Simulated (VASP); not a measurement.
# CdAu (R3m) in VASP: further runs, part 2 of 2

VASP 6.6.1. Earlier steps stand in the parts before.

**3. Single point, PBEsol (shortest bond scaled by 0.64)**

File INCAR:

```
SYSTEM = CdAu
  ALGO = Normal
  EDIFF = 1E-6
  ENCUT = 630
  GGA = PS
  GGA_COMPAT = .False.
  ISIF = 2
  ISMEAR = -1
  LASPH = .True.
  LCHARG = .False.
  LREAL = .False.
  LWAVE = .False.
  NBANDS = 26
  NELM = 120
  PREC = Accurate
  SIGMA = 0.05
```

File KPOINTS:

```
k-points
0
Gamma
  9 9 9
  0 0 0
```

File POSCAR:

```
CdAu
1.0
    3.3200000000      0.0000000000      0.0000000000
    0.0000000000      3.3200000000      0.0000000000
    0.0000000000      0.0000000000      3.3200000000
Cd Au
1 1
Direct
    0.4100000000      0.4100000000      0.4100000000
    0.0900000000      0.0900000000      0.0900000000
```

Potentials or basis: VASP PAW PBE potentials, release 64 (Cd_sv_GW, Au_sv_GW).

Run with:

```console
cat potpaw_PBE.64/Cd_sv_GW/POTCAR potpaw_PBE.64/Au_sv_GW/POTCAR > POTCAR
mpirun -np 1 vasp_std > vasp.out
```

OUTCAR:

```text
SYSTEM = CdAu
   EDIFF = 1E-6
   ENCUT = 630
   GGA = PS
   ISIF = 2
   ISMEAR = -1
   LASPH = .True.
   LREAL = .False.
   NELM = 120
   PREC = Accurate

 ion  position               nearest neighbor table
   1  0.410  0.410  0.410-   2 1.84   2 2.71   2 2.71   2 2.71
   2  0.090  0.090  0.090-   1 1.84   1 2.71   1 2.71   1 2.71

  LATTYP: Found a simple cubic cell.
 ALAT       =     3.3200000000

  Lattice vectors:

 A1 = (   3.3200000000,   0.0000000000,   0.0000000000)
 A2 = (   0.0000000000,   3.3200000000,   0.0000000000)
 A3 = (   0.0000000000,   0.0000000000,   3.3200000000)

Analysis of symmetry for initial positions (statically):
=====================================================================
 Subroutine PRICEL returns:
 Original cell was already a primitive cell.

 Routine SETGRP: Setting up the symmetry group for a
 simple cubic supercell.

 Subroutine GETGRP returns: Found  6 space group operations
 (whereof  6 operations were pure point group operations)
 out of a pool of 48 trial point group operations.

The static configuration has the point symmetry C_3v.

Analysis of symmetry for dynamics (positions and initial velocities):
=====================================================================
 Subroutine PRICEL returns:
 Original cell was already a primitive cell.

 Routine SETGRP: Setting up the symmetry group for a
 simple cubic supercell.

 Subroutine GETGRP returns: Found  6 space group operations
 (whereof  6 operations were pure point group operations)
 out of a pool of 48 trial point group operations.

The dynamic configuration has the point symmetry C_3v.

 Subroutine INISYM returns: Found  6 space group operations
 (whereof  6 operations are pure point group operations),
 and found     1 'primitive' translations

----------------------------------------------------------------------------------------

                                     Primitive cell

[... 105 lines left out ...]
   ISMEAR =    -1;   SIGMA  =   0.05  broadening in eV -4-tet -1-fermi 0-gaus
   EFERMI_NEDOS =   21; number of points for ismear=-14 and -15
   IALGO  =     38    algorithm
   IMIX   =      4    mixing-type and parameters
     AMIX     =   0.40;   BMIX     =  1.00
     AMIX_MAG =   1.60;   BMIX_MAG =  1.00
  volume/ion in A,a.u.               =      18.30       123.48
  Fermi-wavevector in a.u.,A,eV,Ry     =   1.672213  3.160025 38.045925  2.796297
  Thomas-Fermi vector in A             =   2.757400
   LORBIT       =      0    0 simple, 1 ext, 2 COOP (PROOUT), +10 PAW based schemes
   GGA     = PS    functional components
   LHFCALC =     F    Hartree Fock is set to
   AEXX    =    0.0000 exact exchange contribution
   IVDW    =     0    specifies the selected vdW correction
   LEPSILON=     F    determine dielectric tensor
   LRPA    =     F    only Hartree local field effects (RPA)
 non-spin polarized calculation
  energy-cutoff  :      630.00
  volume of cell :       36.59
 maximum number of plane-waves:      1357
   NGX = 13   NGY = 13   NGZ = 13

 number of electron      38.9999982 magnetization

 Free energy of the ion-electron system (eV)
  ---------------------------------------------------
  ext. energy  EPLUGINS =         0.00000000
  ---------------------------------------------------
  free energy    TOTEN  =         4.32514738 eV

  energy without entropy =        4.32857362  energy(sigma->0) =        4.32686050

 E-fermi :   8.1953     XC(G=0): -12.4706

 val. band max:        8.1782243748   @ k =  -0.2222   0.3333   0.0000
 cond. band min:       8.1967343099   @ k =   0.4444   0.4444   0.4444
 fundamental gap:      0.0185099351
 Fermi energy:         8.1952803960

 k-point     1 :       0.0000    0.0000    0.0000
  band No.  band energies     occupation
      1     -98.5981      2.00000
      2     -95.3570      2.00000
      3     -57.3756      2.00000
      4     -56.3113      2.00000
      5     -56.3113      2.00000
      6     -50.1512      2.00000
[... 685 lines left out ...]
     25      20.9765      0.00000
     26      22.7662      0.00000

 [... further k-points ...]

------------------------ aborting loop because EDIFF is reached ----------------------------------------

  FORCE on cell =-STRESS in cart. coord.  units (eV):
  Direction    XX          YY          ZZ          XY          YZ          ZX
  --------------------------------------------------------------------------------------
  -------------------------------------------------------------------------------------
  Total       26.0860736     26.0860736     26.0860736     23.8954524     23.8954524     23.8954524
  in kB     1142.1024047   1142.1024047   1142.1024047   1046.1924649   1046.1924649   1046.1924649
  external PRESSURE =    1142.1024047 kB  Pullay stress =       0.0000000 kB

 VOLUME and BASIS-vectors are now :
 -----------------------------------------------------------------------------
  energy-cutoff  :      630.00
  volume of cell :       36.59
      direct lattice vectors                 reciprocal lattice vectors
     3.320000000  0.000000000  0.000000000     0.301204819  0.000000000  0.000000000
     0.000000000  3.320000000  0.000000000     0.000000000  0.301204819  0.000000000
     0.000000000  0.000000000  3.320000000     0.000000000  0.000000000  0.301204819

 POSITION                                       TOTAL-FORCE (eV/Angst)
 -----------------------------------------------------------------------------------
      1.36120      1.36120      1.36120        23.252928     23.252928     23.252928
      0.29880      0.29880      0.29880       -23.252928    -23.252928    -23.252928
 -----------------------------------------------------------------------------------
    total drift:                                0.000270      0.000270      0.000269

  FREE ENERGIE OF THE ION-ELECTRON SYSTEM (eV)
  ---------------------------------------------------
  free  energy   TOTEN  =         4.3251473842 eV

  energy  without entropy=        4.3285736240  energy(sigma->0) =        4.32686050
```

stdout:

```text
POSCAR found type information on POSCAR CdAu
 POSCAR found :  2 types and       2 ions
 scaLAPACK will be used
 -----------------------------------------------------------------------------
|                                                                             |
|                                                                             |
|     You enforced a specific xc type in the INCAR file but a different       |
|     I HOPE YOU KNOW WHAT YOU ARE DOING!                                     |
|                                                                             |
 -----------------------------------------------------------------------------

 LDA part: xc-table for (Slater+PW92), standard interpolation
 POSCAR, INCAR and KPOINTS ok, starting setup
 FFT: planning ... GRIDC
 FFT: planning ... GRID_SOFT
 FFT: planning ... GRID
 WAVECAR not read
 entering main loop
```

Run time: 49 s. Hardware: 1 thread of AMD EPYC 9R45 (Zen 5), shared host; peak memory 0.24 GiB.

Results:

* Free energy: 4.3251 eV
* Pressure: 114.2 GPa
* Largest force: 40.275 eV/Å
* Band gap on the k mesh: zero (an odd number of electrons rules out a gap without spin polarisation)

Forces in eV/Å, atoms in the order of the input:
```
Cd   23.253  23.253  23.253
Au  -23.253 -23.253 -23.253
```

Stress tensor (GPa, compression positive):
```
114.21 104.62 104.62
104.62 114.21 104.62
104.62 104.62 114.21
```

Caveat: the cell differs from its parent crystal (shortest bond scaled by 0.64); atoms lie so close that the PAW spheres overlap strongly, which falsifies energies and pressures; the cell stands under pressure; the PAW data sets were made with another functional, which shifts forces and pressure a little; spin-orbit coupling is left out, which moves the levels of the heavy elements.

**4. Single point, PBEsol+D3(BJ)**

File INCAR:

```
SYSTEM = CdAu
PREC = Accurate
ENCUT = 630
EDIFF = 1E-6
ISMEAR = -1
SIGMA = 0.05
LREAL = .FALSE.
LASPH = .TRUE.
NELM = 120
ALGO = Normal
ISIF = 2
LWAVE = .FALSE.
LCHARG = .FALSE.
GGA = PS
IVDW = 12
NBANDS = 26
GGA_COMPAT = .FALSE.
```

File KPOINTS:

```
Automatic mesh
0
G
  9 9 9
  0 0 0
```

POSCAR is that of step 3.

Run with:

```console
cat potpaw_PBE.64/Cd_sv_GW/POTCAR potpaw_PBE.64/Au_sv_GW/POTCAR > POTCAR
mpirun -np 1 vasp_std > vasp.out
```

Wall time 1.7 min (1 thread of Intel Xeon Platinum 8488C (Sapphire Rapids), shared host); peak memory 0.28 GiB.

Results (log left out):

```yaml
Free_energy: 3.2461 eV
Pressure: 109.4 GPa
Largest_force: 40.272 eV/Å
Band_gap_on_the_k_mesh: zero (an odd number of electrons rules out a gap without spin polarisation)
Dispersion_energy_per_atom: -0.540 eV
```

Forces on the atoms (eV/Å):
```
Cd   23.251  23.251  23.251
Au  -23.251 -23.251 -23.251
```

Stress tensor (GPa, compression positive):
```
109.44 104.63 104.63
104.63 109.44 104.63
104.63 104.63 109.44
```

Levels at points of the mesh, in eV from the Fermi level:
| k point | band 15 | band 16 | band 17 | band 18 | band 19 | band 20 | band 21 | band 22 | band 23 | band 24 |
| --- | --- | --- | --- | --- | --- | --- | --- | --- | --- | --- |
| (0.00, 0.00, 0.00) | -5.48 | -5.48 | -4.01 | -4.01 | -2.55 | 6.28 | 6.74 | 6.74 | 7.27 | 9.85 |

Caveat: atoms lie so close that the PAW spheres overlap strongly, which falsifies energies and pressures; the cell stands under pressure; the PAW data sets were made with another functional, which shifts forces and pressure a little; spin-orbit coupling is left out, which moves the levels of the heavy elements.

**5. Overview**

```tsv
level	cell	gap on the mesh (eV)	pressure (GPa)	largest force (eV/Å)
PBEsol	as given, atomic positions A	none	15.0	4.36
PBEsol	as given, atomic positions B	none	114.2	40.28
PBEsol+D3(BJ)	as given, atomic positions B	none	109.4	40.27
```

Alike in all rows: task single point; potentials or basis VASP PAW PBE potentials, release 64 (Cd_sv_GW, Au_sv_GW); no spin polarisation; k mesh 9 × 9 × 9; cutoff (eV) 630; smearing fermi-dirac 0.05 eV.

Caveats: the cell stands under pressure; the PAW data sets were made with another functional, which shifts forces and pressure a little; spin-orbit coupling is left out, which moves the levels of the heavy elements; atoms lie so close that the PAW spheres overlap strongly, which falsifies energies and pressures (at least some runs).

Total energies depend on the potentials used, so only differences within one code and one set of settings carry meaning.

The gap in the log of VASP goes by the Fermi energy; the results here count the filled bands.